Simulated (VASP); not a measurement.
# Ti3Sn (P6_3/mmc) in VASP: single point with PBEsol

Aim: the single point of Ti3Sn with PBEsol.

Everything below comes from runs of VASP 6.6.1. Logs are shortened: lines on timing, memory, paths and dates and some standing lists are left out, and cuts for length are marked.

## (1) The cell of the first run

It takes space group P6_3/mmc (No. 194, hexagonal). Conventional cell: a = 5.912 Å, b = 5.912 Å, c = 4.756 Å, α = 90.00°, β = 90.00°, γ = 120.00°. Ti (site symmetry mm2) has 8 Ti at 2.91 to 3.00 Å and 4 Sn at 2.94 to 2.96 Å within 3.8 Å. Within 3.9 Å of Sn (site symmetry -6m2) lie 12 Ti at 2.94 to 2.96 Å.

## (2) Single point, PBEsol

File INCAR:

```
SYSTEM = Ti3Sn
PREC = Accurate
ENCUT = 550
EDIFF = 1E-6
ISMEAR = 0
SIGMA = 0.1
LREAL = .FALSE.
LASPH = .TRUE.
NELM = 300
ALGO = All
ISIF = 2
LWAVE = .FALSE.
LCHARG = .TRUE.
GGA = PS
LVHAR = .TRUE.
NBANDS = 60
GGA_COMPAT = .FALSE.
ISEARCH = 1
KPAR = 4
```

File KPOINTS:

```
Automatic mesh
0
G
  6 6 4
  0 0 0
```

File POSCAR:

```
Ti3Sn
1.0
    5.9121820850      0.0000000000      0.0000000000
   -2.9560910425      5.1200998774      0.0000000000
    0.0000000000      0.0000000000      4.7562220000
Ti Sn
6 2
Direct
    0.1642510000      0.3285020000      0.7500000000
    0.6714980000      0.8357490000      0.7500000000
    0.1642510000      0.8357490000      0.7500000000
    0.8357490000      0.6714980000      0.2500000000
    0.3285020000      0.1642510000      0.2500000000
    0.8357490000      0.1642510000      0.2500000000
    0.6666666700      0.3333333300      0.7500000000
    0.3333333300      0.6666666700      0.2500000000
```

Potentials or basis: VASP PAW PBE potentials, release 64 (Ti_sv, Sn_d).

The run is started by

```sh
$ cat potpaw_PBE.64/Ti_sv/POTCAR potpaw_PBE.64/Sn_d/POTCAR > POTCAR
$ mpirun -np 4 vasp_std > vasp.out
```

OUTCAR:

```text
SYSTEM = Ti3Sn
   PREC = Accurate
   ENCUT = 550
   EDIFF = 1E-6
   ISMEAR = 0
   LREAL = .FALSE.
   LASPH = .TRUE.
   NELM = 300
   ISIF = 2
   GGA = PS

 ion  position               nearest neighbor table
   1  0.164  0.329  0.750-   5 2.91   6 2.91   5 2.91   6 2.91   2 2.91   3 2.91   8 2.94   8 2.94
                             7 2.96   7 2.96
   2  0.671  0.836  0.750-   6 2.91   6 2.91   4 2.91   4 2.91   1 2.91   3 2.91   8 2.94   8 2.94
                             7 2.96   7 2.96
   3  0.164  0.836  0.750-   5 2.91   5 2.91   4 2.91   4 2.91   1 2.91   2 2.91   8 2.94   8 2.94
                             7 2.96   7 2.96
   4  0.836  0.671  0.250-   2 2.91   3 2.91   2 2.91   3 2.91   5 2.91   6 2.91   7 2.94   7 2.94
                             8 2.96   8 2.96
   5  0.329  0.164  0.250-   3 2.91   3 2.91   1 2.91   1 2.91   4 2.91   6 2.91   7 2.94   7 2.94
                             8 2.96   8 2.96
   6  0.836  0.164  0.250-   2 2.91   2 2.91   1 2.91   1 2.91   4 2.91   5 2.91   7 2.94   7 2.94
                             8 2.96   8 2.96
   7  0.667  0.333  0.750-   6 2.94   6 2.94   4 2.94   4 2.94   5 2.94   5 2.94   2 2.96   1 2.96
                             3 2.96   3 2.96   2 2.96   1 2.96
   8  0.333  0.667  0.250-   3 2.94   3 2.94   1 2.94   1 2.94   2 2.94   2 2.94   5 2.96   4 2.96
                             6 2.96   6 2.96   5 2.96   4 2.96

  LATTYP: Found a hexagonal cell.
 ALAT       =     5.9121820850
 C/A-ratio  =     0.8044782674

  Lattice vectors:

 A1 = (   5.9121820850,   0.0000000000,   0.0000000000)
 A2 = (  -2.9560910425,   5.1200998774,   0.0000000000)
 A3 = (   0.0000000000,   0.0000000000,   4.7562220000)

Analysis of symmetry for initial positions (statically):
=====================================================================
 Subroutine PRICEL returns:
 Original cell was already a primitive cell.

 Routine SETGRP: Setting up the symmetry group for a
 hexagonal supercell.

 Subroutine GETGRP returns: Found 24 space group operations
 (whereof 12 operations were pure point group operations)
 out of a pool of 24 trial point group operations.

The static configuration has the point symmetry D_3d.
 The point group associated with its full space group is D_6h.

Analysis of symmetry for dynamics (positions and initial velocities):
=====================================================================
 Subroutine PRICEL returns:
 Original cell was already a primitive cell.

 Routine SETGRP: Setting up the symmetry group for a
 hexagonal supercell.

 Subroutine GETGRP returns: Found 24 space group operations
 (whereof 12 operations were pure point group operations)
 out of a pool of 24 trial point group operations.

The dynamic configuration has the point symmetry D_3d.
 The point group associated with its full space group is D_6h.

 Subroutine INISYM returns: Found 24 space group operations
 (whereof 12 operations are pure point group operations),
 and found     1 'primitive' translations

----------------------------------------------------------------------------------------

                                     Primitive cell

  volume of cell :     143.9754

  direct lattice vectors                    reciprocal lattice vectors
     5.912182085  0.000000000  0.000000000     0.169142287  0.097654345  0.000000000
    -2.956091043  5.120099877  0.000000000     0.000000000  0.195308690  0.000000000
     0.000000000  0.000000000  4.756222000     0.000000000  0.000000000  0.210250909

  length of vectors
     5.912182085  5.912182085  4.756222000     0.195308690  0.195308690  0.210250909

  position of ions in fractional coordinates (direct lattice)
     0.164251000  0.328502000  0.750000000
     0.671498000  0.835749000  0.750000000
     0.164251000  0.835749000  0.750000000
     0.835749000  0.671498000  0.250000000
     0.328502000  0.164251000  0.250000000
     0.835749000  0.164251000  0.250000000
     0.666666670  0.333333330  0.750000000
     0.333333330  0.666666670  0.250000000

  ion indices of the primitive-cell ions
   primitive index   ion index
                 1           1
                 2           2
                 3           3
                 4           4
                 5           5
                 6           6
                 7           7
                 8           8

----------------------------------------------------------------------------------------

 KPOINTS: Automatic mesh

Automatic generation of k-mesh.
 Grid dimensions read from file:
 generate k-points for:    6    6    4

 Generating k-lattice:

  Cartesian coordinates                     Fractional coordinates (reciprocal lattice)
     0.028190381  0.016275724  0.000000000     0.166666667 -0.000000000  0.000000000
     0.000000000  0.032551448  0.000000000     0.000000000  0.166666667  0.000000000
     0.000000000  0.000000000  0.052562727     0.000000000  0.000000000  0.250000000

  Length of vectors
     0.032551448  0.032551448  0.052562727

  Shift w.r.t. Gamma in fractional coordinates (k-lattice)
     0.000000000  0.000000000  0.000000000

 Subroutine IBZKPT returns following result:
 ===========================================

 Found     21 irreducible k-points:

 Following reciprocal coordinates:
            Coordinates               Weight
  0.000000  0.000000  0.000000      1.000000
  0.166667  0.000000  0.000000      6.000000
  0.333333  0.000000  0.000000      6.000000
  0.500000  0.000000  0.000000      3.000000
  0.166667  0.166667  0.000000      6.000000
  0.333333  0.166667  0.000000     12.000000
[... 13 lines left out ...]
  0.333333  0.166667  0.500000     12.000000
  0.333333  0.333333  0.500000      2.000000
   k-points           NKPTS =     21   k-points in BZ     NKDIM =     21   number of bands    NBANDS=     60
   number of dos      NEDOS =    301   number of ions     NIONS =      8
   total plane-waves  NPLWV =  82944
   dimension x,y,z NGX =    48 NGY =   48 NGZ =   36
   dimension x,y,z NGXF=    96 NGYF=   96 NGZF=   72
   ions per type =               6   2
   NGX,Y,Z   is equivalent  to a cutoff of  13.50, 13.50, 12.58 a.u.
   NGXF,Y,Z  is equivalent  to a cutoff of  26.99, 26.99, 25.17 a.u.
 SYSTEM =  Ti3Sn
   PREC   = accura    normal or accurate (medium, high low for compatibility)
   ISTART =      0    job   : 0-new  1-cont  2-samecut
   ICHARG =      2    charge: 1-file 2-atom 10-const
   ISPIN  =      1    spin polarized calculation?
   LNONCOLLINEAR =      F non collinear calculations
   LSORBIT =      F    spin-orbit coupling
   LASPH  =      T    aspherical Exc in radial PAW
   ENCUT  =  550.0 eV  40.42 Ry    6.36 a.u.  11.31 11.31  9.09*2*pi/ulx,y,z
   NELM   =    300;   NELMIN=  2; NELMDL= -5     # of ELM steps
   EDIFF  = 0.1E-05   stopping-criterion for ELM
   LREAL  =      F    real-space projection
   EDIFFG = 0.1E-04   stopping-criterion for IOM
   NSW    =      0    number of steps for IOM
   IBRION =     -1    ionic relax: 0-MD 1-quasi-New 2-CG
   NFREE  =      0    steps in history (QN), initial steepest desc. (CG)
   ISIF   =      2    stress and relaxation
   ISYM   =      2    0-nonsym 1-usesym 2-fastsym
   POTIM  = 0.5000    time-step for ionic-motion
   TEBEG  =    0.0;   TEEND  =   0.0 temperature during run
   PSTRESS=    0.0 pullay stress
   NELECT =     100.0000    total number of electrons
   NUPDOWN=      -1.0000    fix difference up-down
   EMIN   =  10.00;   EMAX   =-10.00  energy-range for DOS
   EFERMI =   0.00;   METHOD = LEGACY
   ISMEAR =     0;   SIGMA  =   0.10  broadening in eV -4-tet -1-fermi 0-gaus
   EFERMI_NEDOS =   21; number of points for ismear=-14 and -15
   IALGO  =     58    algorithm
   IMIX   =      4    mixing-type and parameters
     AMIX     =   0.40;   BMIX     =  1.00
     AMIX_MAG =   1.60;   BMIX_MAG =  1.00
  volume/ion in A,a.u.               =      18.00       121.45
  Fermi-wavevector in a.u.,A,eV,Ry     =   1.449813  2.739750 28.598879  2.101958
  Thomas-Fermi vector in A             =   2.567497
   LORBIT       =      0    0 simple, 1 ext, 2 COOP (PROOUT), +10 PAW based schemes
   GGA     = PS    functional components
   LHFCALC =     F    Hartree Fock is set to
   AEXX    =    0.0000 exact exchange contribution
   IVDW    =     0    specifies the selected vdW correction
   LEPSILON=     F    determine dielectric tensor
   LRPA    =     F    only Hartree local field effects (RPA)
 non-spin polarized calculation
 Gauss-broadening in eV      SIGMA  =   0.10
  energy-cutoff  :      550.00
  volume of cell :      143.98
 maximum number of plane-waves:      4279
 NGX is ok and might be reduce to    48
   NGX = 23   NGY = 23   NGZ = 19

 number of electron     100.0000000 magnetization

 number of electron      99.9999991 magnetization

 Free energy of the ion-electron system (eV)
  ---------------------------------------------------
  ext. energy  EPLUGINS =         0.00000000
  ---------------------------------------------------
  free energy    TOTEN  =       -61.28113105 eV

  energy without entropy =      -61.23193018  energy(sigma->0) =      -61.25653061

 E-fermi :   9.2629     XC(G=0): -11.7476

 val. band max:        9.2497878622   @ k =   0.1667   0.1667   0.2500
 cond. band min:       9.2769436394   @ k =   0.3333   0.0000   0.2500
 fundamental gap:      0.0271557773
 Fermi energy:         9.2628922466

 k-point     1 :       0.0000    0.0000    0.0000
  band No.  band energies     occupation
      1     -47.3738      2.00000
      2     -47.3010      2.00000
      3     -47.3010      2.00000
      4     -47.2917      2.00000
      5     -47.2612      2.00000
      6     -47.2612      2.00000
[... 52 lines left out ...]
     59      11.1753      0.00000
     60      11.4127      0.00000

 k-point     2 :       0.1667    0.0000    0.0000
  band No.  band energies     occupation
      1     -47.3702      2.00000
      2     -47.3049      2.00000
      3     -47.3011      2.00000
      4     -47.2899      2.00000
      5     -47.2627      2.00000
      6     -47.2611      2.00000
[... 1186 lines left out ...]
     59      10.9332      0.00000
     60      11.0371      0.00000

 k-point    21 :       0.3333    0.3333    0.5000
  band No.  band energies     occupation
      1     -47.3111      2.00000
      2     -47.3111      2.00000
      3     -47.3030      2.00000
      4     -47.3030      2.00000
      5     -47.2811      2.00000
      6     -47.2811      2.00000
[... 52 lines left out ...]
     59      10.8577      0.00000
     60      11.2353      0.00000

------------------------ aborting loop because EDIFF is reached ----------------------------------------

  FORCE on cell =-STRESS in cart. coord.  units (eV):
  Direction    XX          YY          ZZ          XY          YZ          ZX
  --------------------------------------------------------------------------------------
  -------------------------------------------------------------------------------------
  Total       -3.7925955     -3.7925955     -4.1761134      0.0000000      0.0000000      0.0000000
  in kB      -42.2045001    -42.2045001    -46.4723367      0.0000000      0.0000000      0.0000000
  external PRESSURE =     -43.6271123 kB  Pullay stress =       0.0000000 kB

 VOLUME and BASIS-vectors are now :
 -----------------------------------------------------------------------------
  energy-cutoff  :      550.00
  volume of cell :      143.98
      direct lattice vectors                 reciprocal lattice vectors
     5.912182085  0.000000000  0.000000000     0.169142287  0.097654345  0.000000000
    -2.956091043  5.120099877  0.000000000     0.000000000  0.195308690  0.000000000
     0.000000000  0.000000000  4.756222000     0.000000000  0.000000000  0.210250909

 POSITION                                       TOTAL-FORCE (eV/Angst)
 -----------------------------------------------------------------------------------
      0.00000      1.68196      3.56717         0.000000      0.001559     -0.000000
      1.49947      4.27912      3.56717        -0.001350     -0.000780     -0.000000
     -1.49947      4.27912      3.56717         0.001350     -0.000780      0.000000
      2.95609      3.43814      1.18906        -0.000000     -0.001559     -0.000000
      1.45662      0.84098      1.18906         0.001350      0.000780     -0.000000
      4.45556      0.84098      1.18906        -0.001350      0.000780     -0.000000
      2.95609      1.70670      3.56717         0.000000     -0.000000     -0.000000
     -0.00000      3.41340      1.18906        -0.000000     -0.000000     -0.000000
 -----------------------------------------------------------------------------------
    total drift:                               -0.000059      0.000034     -0.000000

  FREE ENERGIE OF THE ION-ELECTRON SYSTEM (eV)
  ---------------------------------------------------
  free  energy   TOTEN  =       -61.2811310477 eV

  energy  without entropy=      -61.2319304902  energy(sigma->0) =      -61.25653077
```

Run time: 2 min. Hardware: 4 MPI ranks of Intel Xeon Platinum 8259CL at 2.50GHz (Skylake/Cascade Lake), shared host; peak memory 0.52 GiB.

What came out:

| Property | Result |
| --- | --- |
| Free energy | -61.2811 eV |
| Pressure | -4.4 GPa |
| Band gap on the k mesh | zero (bands 50 and 51 overlap by 0.45 eV) |

Stress tensor (GPa, compression positive):
```
-4.22  0.00  0.00
 0.00 -4.22  0.00
 0.00  0.00 -4.65
```

Caveat: the cell stands under tension; the PAW data sets were made with another functional, which shifts forces and pressure a little; spin-orbit coupling is left out, which moves the levels of the heavy elements.

The gap in the log of VASP goes by the Fermi energy; the results here count the filled bands.